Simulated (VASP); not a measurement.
# Ti2AlC (P6_3/mmc) in VASP: further runs

Runs on Ti2AlC. Level: PBEsol. Tasks: single point, relaxation of cell and atoms.

Everything below comes from runs of VASP 6.6.1. Logs are shortened: lines on timing, memory, paths and dates and some standing lists are left out, and cuts for length are marked.

## 1. The cell of the first run

The structure is hexagonal, space group P6_3/mmc (No. 194). Conventional cell: a = 3.129 Å, b = 3.129 Å, c = 13.456 Å, α = 90.00°, β = 90.00°, γ = 120.00°. Ti (site symmetry 3m) has 3 C at 2.12 Å and 3 Ti at 2.87 Å and 3 Al at 2.89 Å within 2.9 Å. Al (site symmetry -6m2) has 6 Ti at 2.89 Å and 6 Al at 3.13 Å and 6 C at 3.82 Å within 3.9 Å. Within 2.8 Å of C (site symmetry -3m) lie 6 Ti at 2.12 Å.

## 2. Single point, PBEsol (biaxial strain in the a-b plane: +3.0 %, then relaxed in part)

Contents of INCAR:

```
PREC = Accurate ; ENCUT = 520
EDIFF = 1E-7 ; ISMEAR = 0
SIGMA = 0.1 ; LREAL = F
LASPH = T ; NELM = 100
ALGO = Normal ; ISIF = 2
LWAVE = F ; LCHARG = F
GGA = PS ; NBANDS = 41
```

Contents of KPOINTS:

```
Automatic mesh
0
Gamma
  12 12 4
```

Contents of POSCAR:

```
Ti2AlC
1.0
    3.1290471810      0.0000000000      0.0000000000
   -1.5645235905      2.7098343483      0.0000000000
    0.0000000000      0.0000000000     13.4561003079
Ti Al C
4 2 2
Direct
    0.3333333333      0.6666666667      0.0826447070
    0.6666666667      0.3333333333      0.5826447070
    0.6666666667      0.3333333333      0.9173552930
    0.3333333333      0.6666666667      0.4173552930
    0.3333333333      0.6666666667      0.7500000000
    0.6666666667      0.3333333333      0.2500000000
    0.0000000000      0.0000000000      0.0000000000
    0.0000000000      0.0000000000      0.5000000000
```

Potentials or basis: VASP PAW PBE potentials, release 64 (Ti_sv, Al, C).

The run is started by

```sh
$ cat potpaw_PBE.64/Ti_sv/POTCAR potpaw_PBE.64/Al/POTCAR potpaw_PBE.64/C/POTCAR > POTCAR
$ mpirun -np 1 vasp_std > vasp.out
```

OUTCAR:

```text
PREC = Accurate
   ENCUT = 520
   EDIFF = 1E-7
   ISMEAR = 0
   LREAL = F
   LASPH = T
   NELM = 100
   ISIF = 2
   GGA = PS

 ion  position               nearest neighbor table
   1  0.333  0.667  0.083-   7 2.12   7 2.12   7 2.12   3 2.87   3 2.87   3 2.87   6 2.89   6 2.89
                             6 2.89
   2  0.667  0.333  0.583-   8 2.12   8 2.12   8 2.12   4 2.87   4 2.87   4 2.87   5 2.89   5 2.89
                             5 2.89
   3  0.667  0.333  0.917-   7 2.12   7 2.12   7 2.12   1 2.87   1 2.87   1 2.87   5 2.89   5 2.89
                             5 2.89
   4  0.333  0.667  0.417-   8 2.12   8 2.12   8 2.12   2 2.87   2 2.87   2 2.87   6 2.89   6 2.89
                             6 2.89
   5  0.333  0.667  0.750-   2 2.89   3 2.89   2 2.89   3 2.89   2 2.89   3 2.89
   6  0.667  0.333  0.250-   1 2.89   4 2.89   1 2.89   4 2.89   1 2.89   4 2.89
   7  0.000  0.000  0.000-   1 2.12   3 2.12   1 2.12   3 2.12   3 2.12   1 2.12
   8  0.000  0.000  0.500-   2 2.12   4 2.12   4 2.12   2 2.12   2 2.12   4 2.12

  LATTYP: Found a hexagonal cell.
 ALAT       =     3.1290471810
 C/A-ratio  =     4.3003826819

  Lattice vectors:

 A1 = (   3.1290471810,   0.0000000000,   0.0000000000)
 A2 = (  -1.5645235905,   2.7098343483,   0.0000000000)
 A3 = (   0.0000000000,   0.0000000000,  13.4561003079)

Analysis of symmetry for initial positions (statically):
=====================================================================
 Subroutine PRICEL returns:
 Original cell was already a primitive cell.

 Routine SETGRP: Setting up the symmetry group for a
 hexagonal supercell.

 Subroutine GETGRP returns: Found 24 space group operations
 (whereof 12 operations were pure point group operations)
 out of a pool of 24 trial point group operations.

The static configuration has the point symmetry D_3d.
 The point group associated with its full space group is D_6h.

Analysis of symmetry for dynamics (positions and initial velocities):
=====================================================================
 Subroutine PRICEL returns:
 Original cell was already a primitive cell.

 Routine SETGRP: Setting up the symmetry group for a
 hexagonal supercell.

 Subroutine GETGRP returns: Found 24 space group operations
 (whereof 12 operations were pure point group operations)
 out of a pool of 24 trial point group operations.

The dynamic configuration has the point symmetry D_3d.
 The point group associated with its full space group is D_6h.
[... 116 lines left out ...]
   NFREE  =      0    steps in history (QN), initial steepest desc. (CG)
   ISIF   =      2    stress and relaxation
   ISYM   =      2    0-nonsym 1-usesym 2-fastsym
   POTIM  = 0.5000    time-step for ionic-motion
   TEBEG  =    0.0;   TEEND  =   0.0 temperature during run
   PSTRESS=    0.0 pullay stress
   NELECT =      62.0000    total number of electrons
   NUPDOWN=      -1.0000    fix difference up-down
   EMIN   =  10.00;   EMAX   =-10.00  energy-range for DOS
   EFERMI =   0.00;   METHOD = LEGACY
   ISMEAR =     0;   SIGMA  =   0.10  broadening in eV -4-tet -1-fermi 0-gaus
   EFERMI_NEDOS =   21; number of points for ismear=-14 and -15
   IALGO  =     38    algorithm
   IMIX   =      4    mixing-type and parameters
     AMIX     =   0.40;   BMIX     =  1.00
     AMIX_MAG =   1.60;   BMIX_MAG =  1.00
  volume/ion in A,a.u.               =      14.26        96.25
  Fermi-wavevector in a.u.,A,eV,Ry     =   1.335921  2.524524 24.282104  1.784684
  Thomas-Fermi vector in A             =   2.464588
   LORBIT       =      0    0 simple, 1 ext, 2 COOP (PROOUT), +10 PAW based schemes
   GGA     = PS    functional components
   LHFCALC =     F    Hartree Fock is set to
   AEXX    =    0.0000 exact exchange contribution
   IVDW    =     0    specifies the selected vdW correction
   LEPSILON=     F    determine dielectric tensor
   LRPA    =     F    only Hartree local field effects (RPA)
 non-spin polarized calculation
 Gauss-broadening in eV      SIGMA  =   0.10
  energy-cutoff  :      520.00
  volume of cell :      114.10
 maximum number of plane-waves:      3096
 NGX is ok and might be reduce to    24
   NGX = 11   NGY = 11   NGZ = 51

 number of electron      62.0000002 magnetization

 Free energy of the ion-electron system (eV)
  ---------------------------------------------------
  ext. energy  EPLUGINS =         0.00000000
  ---------------------------------------------------
  free energy    TOTEN  =       -66.67806684 eV

  energy without entropy =      -66.66618401  energy(sigma->0) =      -66.67212542

 E-fermi :   7.5930     XC(G=0): -11.3818

 val. band max:        7.5816095447   @ k =   0.2500   0.2500   0.0000
 cond. band min:       7.6116717906   @ k =   0.2500   0.0833   0.2500
 fundamental gap:      0.0300622459
 Fermi energy:         7.5929798457

 k-point     1 :       0.0000    0.0000    0.0000
  band No.  band energies     occupation
      1     -48.7342      2.00000
      2     -48.7341      2.00000
      3     -48.6537      2.00000
      4     -48.6536      2.00000
      5     -25.3534      2.00000
      6     -25.3509      2.00000
[... 1045 lines left out ...]
     40      10.4740      0.00000
     41      10.4814      0.00000

 [... further k-points ...]

------------------------ aborting loop because EDIFF is reached ----------------------------------------

  FORCE on cell =-STRESS in cart. coord.  units (eV):
  Direction    XX          YY          ZZ          XY          YZ          ZX
  --------------------------------------------------------------------------------------
  -------------------------------------------------------------------------------------
  Total       -6.7138338     -6.7138338      0.1000602      0.0000000     -0.0000000      0.0000000
  in kB      -94.2772915    -94.2772915      1.4050697      0.0000000     -0.0000000      0.0000000
  external PRESSURE =     -62.3831711 kB  Pullay stress =       0.0000000 kB

 VOLUME and BASIS-vectors are now :
 -----------------------------------------------------------------------------
  energy-cutoff  :      520.00
  volume of cell :      114.10
      direct lattice vectors                 reciprocal lattice vectors
     3.129047181  0.000000000  0.000000000     0.319586105  0.184513124  0.000000000
    -1.564523590  2.709834348  0.000000000     0.000000000  0.369026247  0.000000000
     0.000000000  0.000000000 13.456100308     0.000000000  0.000000000  0.074315736

 POSITION                                       TOTAL-FORCE (eV/Angst)
 -----------------------------------------------------------------------------------
     -0.00000      1.80656      1.11208         0.000000     -0.000000      0.018176
      1.56452      0.90328      7.84013        -0.000000      0.000000      0.018176
      1.56452      0.90328     12.34402        -0.000000      0.000000     -0.018176
     -0.00000      1.80656      5.61597         0.000000     -0.000000     -0.018176
     -0.00000      1.80656     10.09208        -0.000000     -0.000000      0.000000
      1.56452      0.90328      3.36403        -0.000000      0.000000      0.000000
      0.00000      0.00000      0.00000        -0.000000     -0.000000      0.000000
      0.00000      0.00000      6.72805        -0.000000     -0.000000      0.000000
 -----------------------------------------------------------------------------------
    total drift:                                0.000000     -0.000000      0.000000

  FREE ENERGIE OF THE ION-ELECTRON SYSTEM (eV)
  ---------------------------------------------------
  free  energy   TOTEN  =       -66.6780668378 eV

  energy  without entropy=      -66.6661840111  energy(sigma->0) =      -66.67212542
```

Wall time 4 min (1 thread of Intel Xeon Platinum 8259CL at 2.50GHz (Skylake/Cascade Lake), shared host); peak memory 0.36 GiB.

What came out:

```
Free energy            : -66.6781 eV
Pressure               : -6.2 GPa
Largest force          : 0.018 eV/Å
Band gap on the k mesh : zero (bands 31 and 32 overlap by 1.63 eV)
```

Forces on the atoms (eV/Å):
```
Ti   0.000  0.000  0.018
Ti   0.000  0.000  0.018
Ti   0.000  0.000 -0.018
Ti   0.000  0.000 -0.018
Al   0.000  0.000  0.000
Al   0.000  0.000  0.000
C    0.000  0.000  0.000
C    0.000  0.000  0.000
```

Stress tensor (GPa, compression positive):
```
-9.43  0.00  0.00
 0.00 -9.43  0.00
 0.00  0.00  0.14
```

Caveat: the cell differs from its parent crystal (biaxial strain in the a-b plane: +3.0 %, then relaxed in part); the cell stands under tension; the PAW data sets were made with another functional, which shifts forces and pressure a little.

## 3. Relaxation of cell and atoms, PBEsol

This run uses another cell than the first one, of 13.62 Å³/atom.

Contents of INCAR:

```
SYSTEM = Ti2AlC
  PREC = Accurate
  ENCUT = 600
  EDIFF = 1E-6
  ISMEAR = -1
  SIGMA = 0.15
  LREAL = .False.
  LASPH = .True.
  NELM = 60
  ALGO = Normal
  ISIF = 3
  LWAVE = .False.
  LCHARG = .False.
  GGA = PS
  IBRION = 2
  NSW = 80
  EDIFFG = -0.001
```

Contents of KPOINTS:

```
Automatic mesh
0
Gamma
  12 12 4
  0 0 0
```

Contents of POSCAR:

```
Ti2AlC
1.0
    3.0379098730      0.0000000000      0.0000000000
   -1.5189549365      2.6309071245      0.0000000000
    0.0000000000      0.0000000000     13.6365002707
Ti Al C
4 2 2
Direct
    0.3333333333      0.6666666667      0.0832777515
    0.6666666667      0.3333333333      0.5832777515
    0.6666666667      0.3333333333      0.9167222485
    0.3333333333      0.6666666667      0.4167222485
    0.3333333333      0.6666666667      0.7500000000
    0.6666666667      0.3333333333      0.2500000000
    0.0000000000      0.0000000000      0.0000000000
    0.0000000000      0.0000000000      0.5000000000
```

Potentials or basis: VASP PAW PBE potentials, release 64 (Ti_sv, Al, C).

The run is started by

```sh
$ cat potpaw_PBE.64/Ti_sv/POTCAR potpaw_PBE.64/Al/POTCAR potpaw_PBE.64/C/POTCAR > POTCAR
$ mpirun -np 1 vasp_std > vasp.out
```

It took 17 min on 1 thread of Intel Xeon Platinum 8488C (Sapphire Rapids), shared host; peak memory 0.4 GiB.

It converged, with:

```yaml
Free_energy: -66.9838 eV
Relaxed_volume: 13.63 Å³/atom
Relaxed_cell: a = 3.037 Å, b = 3.037 Å, c = 13.651 Å, α = 90.00°, β = 90.00°, γ = 120.00°
Space_group_after_relaxing_to_0.1_Å: P6_3/mmc (No. 194)
Energy_gained_by_relaxing: 0.1 meV/atom
Ionic_steps: 15
Pressure_after_relaxing: 0.0 GPa
Band_gap_on_the_k_mesh: zero (bands 31 and 32 overlap by 1.76 eV)
```

Step by step:
| step | energy change (eV) | largest force (eV/Å) | pressure (GPa) | volume (Å³) |
| --- | --- | --- | --- | --- |
| 1 | 0.0000 | 0.1065 | 0.27 | 108.99 |
| 2 | -0.0003 | 0.0548 | -0.60 | 109.35 |
| 3 | -0.0009 | 0.0168 | -0.21 | 109.19 |
| 4 | -0.0011 | 0.0003 | 0.03 | 108.97 |
| 5 | -0.0011 | 0.0027 | 0.03 | 109.01 |
| 6 | -0.0011 | 0.0044 | -0.01 | 109.03 |
| 7 | -0.0011 | 0.0037 | -0.02 | 109.02 |
| 8 | -0.0011 | 0.0030 | -0.02 | 109.02 |
| 9 | -0.0011 | 0.0041 | 0.00 | 109.00 |
| 10 | -0.0011 | 0.0048 | 0.01 | 109.00 |
| 11 | -0.0011 | 0.0041 | 0.01 | 109.00 |
| 12 | -0.0011 | 0.0039 | 0.01 | 109.00 |
| 13 | -0.0011 | 0.0039 | 0.01 | 109.00 |
| 14 | -0.0011 | 0.0009 | 0.00 | 109.01 |
| 15 | -0.0011 | 0.0006 | 0.00 | 109.01 |

Final structure:
```
Ti Al C
1.0
     3.03651    0.00000    0.00000
    -1.51826    2.62970    0.00000
     0.00000    0.00000   13.65136
Ti Al C
4 2 2
Direct
  0.33333 0.66667 0.08359
  0.66667 0.33333 0.58359
  0.66667 0.33333 0.91641
  0.33333 0.66667 0.41641
  0.33333 0.66667 0.75000
  0.66667 0.33333 0.25000
  0.00000 0.00000 0.00000
  0.00000 0.00000 0.50000
```

Levels at points of the mesh, in eV from the Fermi level:
```
           k point  band 28  band 29  band 30  band 31  band 32  band 33  band 34  band 35  band 36  band 37
(0.00, 0.00, 0.00)    -1.38     0.37     0.68     0.92     0.92     0.94     0.94     1.86     1.86     1.91
(0.50, 0.00, 0.00)    -2.16    -1.34    -1.31    -0.73    -0.71     1.66     2.16     2.28     2.51     2.97
(0.00, 0.00, 0.50)    -1.82     0.55     0.55     0.93     0.93     0.93     0.93     1.89     1.89     1.89
(0.50, 0.00, 0.50)    -2.38    -1.32    -1.32    -0.72    -0.72     1.92     1.92     2.38     2.38     3.01
```

Caveat: the PAW data sets were made with another functional, which shifts forces and pressure a little.
